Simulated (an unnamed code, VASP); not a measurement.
## Te6H2O in two plane-wave programs

Aim: how closely do two programs agree when they are given the same cell, functional and k mesh?

Method: plane waves, with VASP 6.6.1 beside it; single point at PBE with D3(BJ), single point at r2SCAN with rVV10 and single point at LDA, in the unnamed code.

### 1. The starting structure

The cell holds 9 atoms: 6 Te, 1 O and 2 H. Its edges and angles: a = 8.894 Å, b = 5.915 Å, c = 21.638 Å, α = 90.0°, β = 90.0°, γ = 90.0°. It derives from Te. H2O (upright) over a top site of the (1 0 0) slab of Te, cut from the database cell (so at first; earlier steps may have moved the atoms). Vacuum lies along c.

Coordinates:

```cif
data_structure
_symmetry_space_group_name_H-M 'P 1'
_symmetry_Int_Tables_number 1
_cell_length_a 8.8939
_cell_length_b 5.9149
_cell_length_c 21.6380
_cell_angle_alpha 90.000
_cell_angle_beta 90.000
_cell_angle_gamma 90.000
_cell_volume 1138.30
loop_
_atom_site_label
_atom_site_type_symbol
_atom_site_fract_x
_atom_site_fract_y
_atom_site_fract_z
_atom_site_occupancy
Te1 Te 0.31725 0.50000 0.36510 1
Te2 Te 0.81725 0.50000 0.36510 1
Te3 Te 0.60251 0.17073 0.40877 1
Te4 Te 0.10599 0.16996 0.40917 1
Te5 Te 0.31455 0.83714 0.45435 1
Te6 Te 0.81614 0.84091 0.45245 1
O7 O 0.80041 0.71755 0.62185 1
H8 H 0.79312 0.76400 0.57865 1
H9 H 0.81899 0.85719 0.64441 1
```

### 2. The unnamed code: single point, PBE with D3(BJ)

The unnamed code runs on its default PAW (the set named soft_2) files.

With cell and atoms fixed, the geometry can't cause a difference; cores, projectors, grids and the points listed under the comparison can.

File input.yaml:

```yaml
crystal:
  lattice:
    - [8.8938537337, 0.0, 0.0]
    - [0.0, 5.91492, 0.0]
    - [0.0, 0.0, 21.6380195799]
  atoms:
    - { symbol: Te, position: [0.31725, 0.5, 0.36509811] }
    - { symbol: Te, position: [0.81725, 0.5, 0.36509811] }
    - { symbol: Te, position: [0.6025133444, 0.170725494, 0.4087666194] }
    - { symbol: Te, position: [0.1059872384, 0.169955687, 0.4091670576] }
    - { symbol: Te, position: [0.3145499297, 0.8371391502, 0.454346527] }
    - { symbol: Te, position: [0.8161440964, 0.8409061203, 0.4524549412] }
    - { symbol: O, position: [0.8004112241, 0.7175522599, 0.6218549044] }
    - { symbol: H, position: [0.7931228759, 0.7640014963, 0.5786467357] }
    - { symbol: H, position: [0.8189855578, 0.8571870118, 0.6444130186] }
hamiltonian:
  xc: pbe
  pseudopotentials: { kind: paw }
  dispersion: d3bj
kpoints:
  mp_grid: { grid: [3, 4, 1] }
scf:
  occupations: { method: methfessel_paxton, width: 0.1 }
  n_extra_bands: 6
efield:
  axis: 3
  dipole_correction: true
  ramp_width: 0.04
output:
  forces: true
  eigenvalues: true
```

Started as:

```bash
> dft run input.yaml --threads 4 --pin off --max-ram 9216MiB --backend cpu --events-out ev --progress --plain --runs-dir out
```

Numbers of over 12 decimals in the logs are rounded to 6 here.

The program printed:

```text
scf.n_extra_bands = 6 over 52 filled bands (N_el = 104.0): the run solves 58 bands
Engine: dft, x86_64-unknown-linux-gnu
Pseudopotentials: kind: paw
Pseudopotential: Te, paw, valence charge 16, recommended cutoff 420 eV (normal), Te.paw
Pseudopotential: O, paw, valence charge 6, recommended cutoff 420 eV (normal), O.paw
Pseudopotential: H, paw, valence charge 1, recommended cutoff 420 eV (normal), H.paw
Functional definition: PBE
  parameter kappa = 0.804
  parameter beta = 0.066725
  exchange = pbe_x(kappa = kappa, mu = beta*pi^2/3)
  correlation = pbe_c(beta = beta)
Crystal: 9 atoms, lattice volume = 1138.299 Å³
Basis set: ecut = 420 eV, 22255 PW (Γ), exchange–correlation on 120×80×300 points (8 copies of the dense FFT grid, shifted against one another)
Bands: 58, of which v1, the nominal top of the filled ones, is band 52 counted from 1 (51 counted from 0)
Symmetry: 1 space group operations
Space group: P1 (ITA 1), of the structure as read, at distance tolerance 1.0e-4 Å
k-points: 7 of 12 (time reversal used)
Non-local potential: Te, projectors of the file, l = 0: 2, l = 1: 2, l = 2: 2, l = 3: 2
Non-local potential: O, projectors of the file, l = 0: 2, l = 1: 2, l = 2: 1
Non-local potential: H, projectors of the file, l = 0: 2, l = 1: 1
PAW form: soft (Blöchl's): semilocal exchange-correlation on the pseudo side does not see the compensation charge
PAW one-centre angular grid: Te, 590 points (default); XC on 64 Gauss nodes
PAW one-centre angular grid: O, 110 points (default); XC on 64 Gauss nodes
PAW one-centre angular grid: H, 110 points (default); XC on 64 Gauss nodes
Initial density: superposition of atomic densities (neutral atoms: chi_scale 0, normalization atom), corrected by the library's trained network
Initial wavefunctions: pseudopotential atomic-orbital guess
Functional: x = pbe(κ = 0.804, μ = 0.219515), c = pbe(β = 0.066725)
SCF iter   1: F=—  HF=-42479.745981 eV  |F-HF|=—  |Δ(HF+E_count)|=         —  Δρ=9.89e-4  dr2=3.24e-2  ethr=1.77e-3  p=-0.131 e·Å  D=-2.09e-2 V/Å  ΔV_dip=0.45 eV  dr2_dipole=9.67e-6  V_vac-E_F(+/−)=4.90/4.45 eV  ⟨swp⟩=10.4  Hψ=1901  notcnv=0
efield: sawtooth ramp at fractional position 0.9848 (placed from the atoms, in the widest stretch of the axis that holds none; the zero of the levels goes with the place), width 0.0400; the density the first Hamiltonian is built on has a dipole p = -0.131 e·Å; the dipole correction subtracts the counter field D = -2.09e-2 V/Å, which shifts the + side's vacuum level by +0.45 eV against the − side's; the planar-averaged density in the ramp window peaks in size at 4.7e-6 e/Å³
preconditioner: auto → Resta (q_TF=auto, 1.831 Å⁻¹)  ε∞=2.1  [insulator: Δε(μ)=1.232 eV  Ē_g=6.857 eV  σ=0.100 eV  W_gap=1.00  n_scr=122 (ndim 8)  ℏωp=7.1 eV  f_vac=0.725  D(μ)=-0.00/eV (n_scr^D=0)  ε∞_Penn≈2.1  vacuum switching on, ρ_ref=3.4e-3 e/Å³]
SCF iter   2: F=—  HF=-42479.748407 eV  |F-HF|=—  |Δ(HF+E_count)|=   2.43e-3  S|Δr|=    0.00e0  Δρ=5.94e-4  dr2=1.00e-2  ethr=3.12e-5  p=-0.149 e·Å  D=-2.36e-2 V/Å  ΔV_dip=0.51 eV  dr2_dipole=5.42e-4  V_vac-E_F(+/−)=5.01/4.50 eV  ⟨swp⟩=4.0  Hψ=959  notcnv=0
SCF iter   3: F=—  HF=-42479.748005 eV  |F-HF|=—  |Δ(HF+E_count)|=   4.02e-4  S|Δr|=    0.00e0  Δρ=3.01e-4  dr2=2.42e-3  ethr=9.63e-6  p=-0.168 e·Å  D=-2.67e-2 V/Å  ΔV_dip=0.58 eV  dr2_dipole=1.90e-5  V_vac-E_F(+/−)=5.07/4.49 eV  ⟨swp⟩=2.0  Hψ=503  notcnv=0
SCF iter   4: F=—  HF=-42479.748728 eV  |F-HF|=—  |Δ(HF+E_count)|=   7.23e-4  S|Δr|=    0.00e0  Δρ=1.70e-4  dr2=1.01e-3  ethr=2.33e-6  p=-0.170 e·Å  D=-2.70e-2 V/Å  ΔV_dip=0.58 eV  dr2_dipole=1.52e-4  V_vac-E_F(+/−)=5.09/4.51 eV  ⟨swp⟩=2.0  Hψ=503  notcnv=0
SCF iter   5: F=—  HF=-42479.748841 eV  |F-HF|=—  |Δ(HF+E_count)|=   1.12e-4  S|Δr|=    0.00e0  Δρ=6.01e-5  dr2=9.14e-5  ethr=9.72e-7  p=-0.180 e·Å  D=-2.87e-2 V/Å  ΔV_dip=0.62 eV  dr2_dipole=2.62e-6  V_vac-E_F(+/−)=5.12/4.50 eV  ⟨swp⟩=2.0  Hψ=503  notcnv=0
SCF iter   6: F=—  HF=-42479.748692 eV  |F-HF|=—  |Δ(HF+E_count)|=   1.48e-4  S|Δr|=    0.00e0  Δρ=3.07e-5  dr2=1.25e-5  ethr=8.79e-8  p=-0.180 e·Å  D=-2.87e-2 V/Å  ΔV_dip=0.62 eV  dr2_dipole=3.60e-8  V_vac-E_F(+/−)=5.13/4.51 eV  ⟨swp⟩=2.0  Hψ=536  notcnv=0
SCF iter   7: F=—  HF=-42479.748711 eV  |F-HF|=—  |Δ(HF+E_count)|=   1.93e-5  S|Δr|=    0.00e0  Δρ=1.43e-5  dr2=3.59e-6  ethr=1.21e-8  p=-0.181 e·Å  D=-2.87e-2 V/Å  ΔV_dip=0.62 eV  dr2_dipole=6.19e-8  V_vac-E_F(+/−)=5.13/4.51 eV  ⟨swp⟩=2.0  Hψ=762  notcnv=0
SCF iter   8: F=—  HF=-42479.748714 eV  |F-HF|=—  |Δ(HF+E_count)|=   2.66e-6  S|Δr|=    0.00e0  Δρ=4.10e-6  dr2=2.46e-7  ethr=3.45e-9  p=-0.181 e·Å  D=-2.87e-2 V/Å  ΔV_dip=0.62 eV  dr2_dipole=3.29e-9  V_vac-E_F(+/−)=5.13/4.51 eV  ⟨swp⟩=2.0  Hψ=553  notcnv=0
SCF iter   9: F=-42479.748715 eV  HF=-42479.748715 eV  |F-HF|=4.81e-8  |Δ(HF+E_count)|=   6.07e-7  S|Δr|=    0.00e0  Δρ=1.49e-6  dr2=4.10e-8  ethr=9.62e-11  p=-0.180 e·Å  D=-2.87e-2 V/Å  ΔV_dip=0.62 eV  dr2_dipole=1.51e-11  V_vac-E_F(+/−)=5.13/4.51 eV  ⟨swp⟩=11.9  Hψ=1720  notcnv=0
SCF 1 converged in 9 iterations: F = -42479.748715 eV  dr2 = 4.10e-8
  greatest PAW one-centre occupation: 0.998 electrons in one spin orbital (limit 2), on the Te atom at site 2 (counted from 0), in its partial waves of l = 2
SCF converged after 9 iterations
Stability not checked: this state was not tested for a lower state beside it, because cold or Methfessel-Paxton smearing, or corrected tetrahedra, fill the levels in a way that the test cannot read (fill_not_monotonic; see scf.lower_state_search)
Free energy (F): -42479.748715 eV
Harris-Foulkes:  -42479.748715 eV  (|F-HF|=4.81e-8)
Internal energy: -42479.748715 eV  (E = F + TS)
E sigma→0 (E₀):  -42479.748715 eV
Fermi energy:    -2.326795 eV
Step filling:    the computed levels leave a gap of 1.2380 eV = 12.4 smearing widths at the electron count; against every level under it full and every level over it empty, smearing changes F+E_penalty+E_count by +1.49e-16 meV and its σ→0 estimate by -2.74e-15 meV
Dipole field:    D = -0.028677 V/Å  (p = -0.180398 e·Å, saw-weighted, corrected)
Work function:   Φ+ = 5.1290 eV   Φ− = 4.5085 eV
Levels:          The Fermi level and band energies are counted from a zero that moves with the ramp; work functions are not
--- Per-component energies (eV) ---
  E_band       = -2736.078061
  E_kinetic    = 1278.221417
  E_local      = -51570.726268  (includes V_loc(G=0)·N_el)
  E_nonlocal   = -1810.456340
  E_hartree    = 26210.716072
  E_xc         = -831.532546
  E_vxc        = -733.474922  (∫ρ·V_xc dr)
  E_paw        = -28132.598308  (= ΣΔE_a)
  E_vpaw       = -2315.935084  (= ΣTr[D̂ρ^β])
  E_aug_tail   = -0.001117  (compensation charges beyond the density's cutoff)
  E_efield     = 0.002587  (sawtooth field / dipole correction)
  E_vefield    = -5.121236  (∫n·V_field dr)
  E_ewald      = 12377.849429
  E_disp       = -1.223642  (pairwise vdW)
  E_smearing   = 0.000000  (= −TS)
  E_closure    = -0.000000  (closes the sum)
  Σ components = -42479.748715   (vs F -42479.748715, Δ=0.00e0)
--- Forces (eV/Å), atoms counted from 1 ---
  atom   1  Te    -0.01706900     0.07221204     0.00470862
  atom   2  Te    -0.08055209    -0.00975422    -0.02004758
  atom   3  Te     0.03930977     0.00428932     0.01236389
  atom   4  Te     0.04344075    -0.03189154     0.00570992
  atom   5  Te     0.01645137    -0.01553871    -0.01793486
  atom   6  Te     0.01763416     0.01543167    -0.00181487
  atom   7  O      0.02430749     0.11671642    -0.01623258
  atom   8  H     -0.00625805    -0.02702194     0.16127212
  atom   9  H     -0.03726330    -0.12439089    -0.12802338
  max |Σ_I F_I| component: 5.22e-5 eV/Å
--- Band table (eV; the first three rows and the last of 7) ---
  k-point 0: bands = [... 48 lower, -4.3055, -3.6935, -3.4694, -2.9430, -1.4182, -1.3820, -1.2141, -0.4187, ... 2 higher]
  k-point 1: bands = [... 48 lower, -3.9121, -3.6633, -3.3940, -3.3648, -1.5351, -1.3305, -1.0431, -0.7146, ... 2 higher]
  k-point 2: bands = [... 48 lower, -3.7008, -3.2594, -3.2181, -3.2066, -1.6079, -1.3994, -1.3191, -0.8338, ... 2 higher]
  k-point 6: bands = [... 48 lower, -3.9136, -3.6570, -3.1372, -3.0140, -1.4081, -1.3198, -0.8577, -0.5481, ... 2 higher]
```

The job ended after 12 s (4 threads of Intel Xeon Platinum 8488C (Sapphire Rapids), shared host; peak memory 1.8 GiB; 47 s of CPU time).

### 3. VASP: single point, PBE with D3(BJ)

The same cell, functional, mesh and smearing now go to VASP, with its own data sets and cutoff.

Lines of VASP's logs that name or quote its potential files are left out.

File INCAR:

```
SYSTEM = Te6H2O
PREC = Normal
ENCUT = 400
EDIFF = 1E-06
NELM = 120
ISMEAR = 1
SIGMA = 0.1
LREAL = .FALSE.
ALGO = Fast
GGA = PE
IVDW = 12
NBANDS = 44
LORBIT = 11
LWAVE = .FALSE.
LCHARG = .TRUE.
NCORE = 4
IDIPOL = 3
LDIPOL = .TRUE.
DIPOL = 0.5 0.5 0.478
LVHAR = .TRUE.
LVACPOTAV = .TRUE.
NEDOS = 1500
```

File POSCAR:

```
Te6H2O
1.0
    8.8938537337      0.0000000000      0.0000000000
    0.0000000000      5.9149200000      0.0000000000
    0.0000000000      0.0000000000     21.6380195799
Te O H
6 1 2
Direct
    0.3172500000      0.5000000000      0.3650981100
    0.8172500000      0.5000000000      0.3650981100
    0.6025133444      0.1707254940      0.4087666194
    0.1059872384      0.1699556870      0.4091670576
    0.3145499297      0.8371391502      0.4543465270
    0.8161440964      0.8409061203      0.4524549412
    0.8004112241      0.7175522599      0.6218549044
    0.7931228759      0.7640014963      0.5786467357
    0.8189855578      0.8571870118      0.6444130186
```

File KPOINTS:

```
Automatic mesh
0
Gamma
3 4 1
0 0 0
```

PAW data sets: Te, O and H (PBE family, release 64).

Started as:

```bash
> mpirun -np 4 vasp_std
```

The program printed:

```text
[banner, memory and clock lines left out]
running    4 mpi-ranks, on    1 nodes
 distrk:  each k-point on    4 cores,    1 groups
 distr:  one band on    4 cores,    1 groups

 POSCAR found type information on POSCAR TeO H
 POSCAR found :  3 types and       9 ions
 LDA part: xc-table for (Slater+PW92), standard interpolation
 POSCAR, INCAR and KPOINTS ok, starting setup
 FFT: planning ... GRIDC
 FFT: planning ... GRID_SOFT
 FFT: planning ... GRID
 WAVECAR not read
 entering main loop
       N       E                     dE             d eps       ncg     rms          rms(c)
DAV:   1     0.272022517338E+03    0.27202E+03   -0.10476E+04   648   0.537E+02
DAV:   2     0.150168365851E+02   -0.25701E+03   -0.24344E+03   944   0.119E+02
DAV:   3    -0.329697532164E+02   -0.47987E+02   -0.47624E+02   808   0.557E+01
DAV:   4    -0.347453287860E+02   -0.17756E+01   -0.17736E+01   744   0.129E+01
DAV:   5    -0.348199080166E+02   -0.74579E-01   -0.74575E-01   888   0.282E+00    0.160E+01
RMM:   6    -0.327760588170E+02    0.20438E+01   -0.57426E+00   856   0.487E+00    0.927E+00
RMM:   7    -0.326479120702E+02    0.12815E+00   -0.10286E+00   845   0.216E+00    0.401E+00
RMM:   8    -0.326033438037E+02    0.44568E-01   -0.14841E-01   834   0.128E+00    0.278E-01
RMM:   9    -0.326087571588E+02   -0.54134E-02   -0.28382E-02   914   0.511E-01    0.227E-01
RMM:  10    -0.326136428739E+02   -0.48857E-02   -0.54758E-03   818   0.234E-01    0.714E-02
RMM:  11    -0.326156541322E+02   -0.20113E-02   -0.17004E-03   867   0.127E-01    0.356E-02
RMM:  12    -0.326173650592E+02   -0.17109E-02   -0.87119E-04   845   0.789E-02    0.261E-02
RMM:  13    -0.326181398023E+02   -0.77474E-03   -0.50687E-04   859   0.484E-02    0.135E-02
RMM:  14    -0.326186479260E+02   -0.50812E-03   -0.17586E-04   841   0.286E-02    0.787E-03
RMM:  15    -0.326187739040E+02   -0.12598E-03   -0.61476E-05   851   0.181E-02    0.636E-03
RMM:  16    -0.326188764208E+02   -0.10252E-03   -0.24792E-05   798   0.950E-03    0.322E-03
RMM:  17    -0.326189924664E+02   -0.11605E-03   -0.14002E-05   782   0.780E-03    0.276E-03
RMM:  18    -0.326190245844E+02   -0.32118E-04   -0.57562E-06   750   0.484E-03    0.131E-03
RMM:  19    -0.326190602486E+02   -0.35664E-04   -0.26000E-06   740   0.319E-03    0.126E-03
RMM:  20    -0.326190676245E+02   -0.73759E-05   -0.87822E-07   688   0.175E-03    0.794E-04
RMM:  21    -0.326190740167E+02   -0.63922E-05   -0.20898E-07   629   0.115E-03    0.341E-04
RMM:  22    -0.326190765370E+02   -0.25203E-05   -0.88174E-08   570   0.842E-04    0.359E-04
RMM:  23    -0.326190774482E+02   -0.91126E-06   -0.41001E-08   532   0.708E-04
|                                                                             |
|           W    W    AA    RRRRR   N    N  II  N    N   GGGG   !!!           |
|           W    W   A  A   R    R  NN   N  II  NN   N  G    G  !!!           |
|           W    W  A    A  R    R  N N  N  II  N N  N  G       !!!           |
|           W WW W  AAAAAA  RRRRR   N  N N  II  N  N N  G  GGG   !            |
|           WW  WW  A    A  R   R   N   NN  II  N   NN  G    G                |
|           W    W  A    A  R    R  N    N  II  N    N   GGGG   !!!           |
|                                                                             |
|     Did not find any points to average over, which means that no vacuum     |
|     field-free region was found. Please increase the size of  your cell     |
|     in the dimension of the dipole correction to obtain accurate            |
|     workfunction values.                                                    |
|                                                                             |

   1 F= -.33842587E+02 E0= -.33843740E+02  d E =0.345882E-02
```

From OUTCAR (step 3):

```text
ion  position               nearest neighbor table
   1  0.317  0.500  0.365-   5 2.78   4 2.87   3 3.34
   2  0.817  0.500  0.365-   6 2.76   3 2.89   4 3.36
   3  0.603  0.171  0.409-   6 2.88   2 2.89   1 3.34   5 3.38
   4  0.106  0.170  0.409-   1 2.87   5 2.88   6 3.36   2 3.36
   5  0.315  0.837  0.454-   1 2.78   4 2.88   3 3.38
   6  0.816  0.841  0.452-   2 2.76   3 2.88   4 3.36
   7  0.800  0.718  0.622-   9 0.97   8 0.98
   8  0.793  0.764  0.579-   7 0.98
   9  0.819  0.857  0.644-   7 0.97

  LATTYP: Found a simple orthorhombic cell.
 ALAT       =     5.9149200000
 B/A-ratio  =     1.5036304352
 C/A-ratio  =     3.6582100147

 Subroutine GETGRP returns: Found  1 space group operations
 (whereof  1 operations were pure point group operations)

The static configuration has the point symmetry C_1 .

 Found      7 irreducible k-points:

   k-points           NKPTS =      7   k-points in BZ     NKDIM =      7   number of bands    NBANDS=     44

   dimension x,y,z NGX =    48 NGY =   30 NGZ =  108
   dimension x,y,z NGXF=    96 NGYF=   60 NGZF=  216

   ENCUT  =  400.0 eV  29.40 Ry    5.42 a.u.  14.50  9.65 35.29*2*pi/ulx,y,z

   NELECT =      44.0000    total number of electrons

 k-points in reciprocal lattice and weights: Automatic mesh
   0.00000000  0.00000000  0.00000000       0.083
   0.33333333  0.00000000  0.00000000       0.167
   0.00000000  0.25000000  0.00000000       0.167
   0.33333333  0.25000000  0.00000000       0.167
  -0.33333333  0.25000000  0.00000000       0.167
   0.00000000  0.50000000  0.00000000       0.083
   0.33333333  0.50000000  0.00000000       0.167

 dipolmoment           0.000000      0.000000      0.183387 electrons x Angstroem

 average (electrostatic) potential at core
       1 -97.7443       2 -97.7353       3 -97.7343       4 -97.7282       5 -97.7189
       6 -97.7313       7 -78.3973       8 -42.3208       9 -42.4113

 E-fermi :  -3.4120

 k-point     1 :       0.0000    0.0000    0.0000
  band No.  band energies     occupation
    ...
     18      -4.9854      2.00000
     19      -4.8259      2.00000
     20      -4.2114      2.00000
     21      -3.9884      2.00000
     22      -3.4619      1.73887
     23      -1.9483     -0.00000
     24      -1.9104     -0.00000
     25      -1.7405     -0.00000
     26      -0.9365      0.00000
     27      -0.7674      0.00000
    ...

 k-point     2 :       0.3333    0.0000    0.0000
  band No.  band energies     occupation
    ...
     18      -4.9810      2.00000
     19      -4.7341      2.00000
     20      -4.1522      2.00000
     21      -4.0248      2.00000
     22      -3.9729      2.00000
     23      -1.7647     -0.00000
     24      -1.6147     -0.00000
     25      -1.4251     -0.00000
     26      -0.9082      0.00000
     27      -0.8296      0.00000
    ...

 k-point     3 :       0.0000    0.2500    0.0000
  band No.  band energies     occupation
    ...
     18      -4.5672      2.00000
     19      -4.4311      2.00000
     20      -4.1830      2.00000
     21      -3.9129      2.00000
     22      -3.8798      2.00000
     23      -2.0667     -0.00000
     24      -1.8616     -0.00000
     25      -1.5690     -0.00000
     26      -1.2324      0.00000
     27      -1.1567      0.00000
    ...

 Edisp (eV)   -1.22351

  Total      -4.10686    -4.07311    -0.61353    -0.07457    -0.16988     0.07308
  in kB      -5.78048    -5.73298    -0.86355    -0.10495    -0.23911     0.10286
  external pressure =       -4.13 kB  Pullay stress =        0.00 kB

  energy-cutoff  :      400.00
  volume of cell :     1138.30
      direct lattice vectors                 reciprocal lattice vectors
     8.893853734  0.000000000  0.000000000     0.112437199  0.000000000  0.000000000
     0.000000000  5.914920000  0.000000000     0.000000000  0.169063994  0.000000000
     0.000000000  0.000000000 21.638019580     0.000000000  0.000000000  0.046214950

 POSITION                                       TOTAL-FORCE (eV/Angst)
 -----------------------------------------------------------------------------------
      2.82158      2.95746      7.90000        -0.009784      0.069944     -0.009821
      7.26850      2.95746      7.90000        -0.073916     -0.013180     -0.033279
      5.35867      1.00983      8.84490         0.028476      0.004748      0.011815
      0.94263      1.00527      8.85356         0.031634     -0.032288      0.005324
      2.79756      4.95161      9.83116         0.021119     -0.012408     -0.000624
      7.25867      4.97389      9.79023         0.022371      0.020130      0.016748
      7.11874      4.24426     13.45571         0.011152     -0.011499      0.029027
      7.05392      4.51901     12.52077        -0.022818     -0.020225     -0.010895
      7.28394      5.07019     13.94382        -0.008234     -0.005222     -0.008295
 -----------------------------------------------------------------------------------
    total drift:                               -0.002586     -0.002696     -0.006224

  FREE ENERGIE OF THE ION-ELECTRON SYSTEM (eV)
  ---------------------------------------------------
  free  energy   TOTEN  =       -33.8425867782 eV

  energy  without entropy=      -33.8460455938  energy(sigma->0) =      -33.84373972

 vacuum level on the upper side and lower side of the slab         2.298         1.667

 total charge
# of ion       s       p       d       tot
------------------------------------------
    1        1.405   1.869   0.032   3.306
    2        1.405   1.870   0.032   3.306
    3        1.447   1.773   0.041   3.260
    4        1.446   1.777   0.041   3.264
    5        1.407   1.864   0.031   3.302
    6        1.401   1.881   0.032   3.315
    7        1.591   3.614   0.000   5.205
    8        0.622   0.114   0.000   0.737
    9        0.626   0.114   0.000   0.739
--------------------------------------------------
tot         11.350  14.875   0.209  26.434

[... 3 further parts left out ...]
```

(Part 1 of 2 ends here.)

[Lines on the potential files, build, host, timing and source positions are cut from VASP's logs without a mark.]

[Logs are printed without paths, hosts, clocks, repeated set-up lines and the standing remarks that a program may print on its own settings, such as how far it seeks lower states.]

[Hosts, paths, dates, database ids (printed as entryN), source tags and the programs' standing remarks are cut or masked in the printed files.]
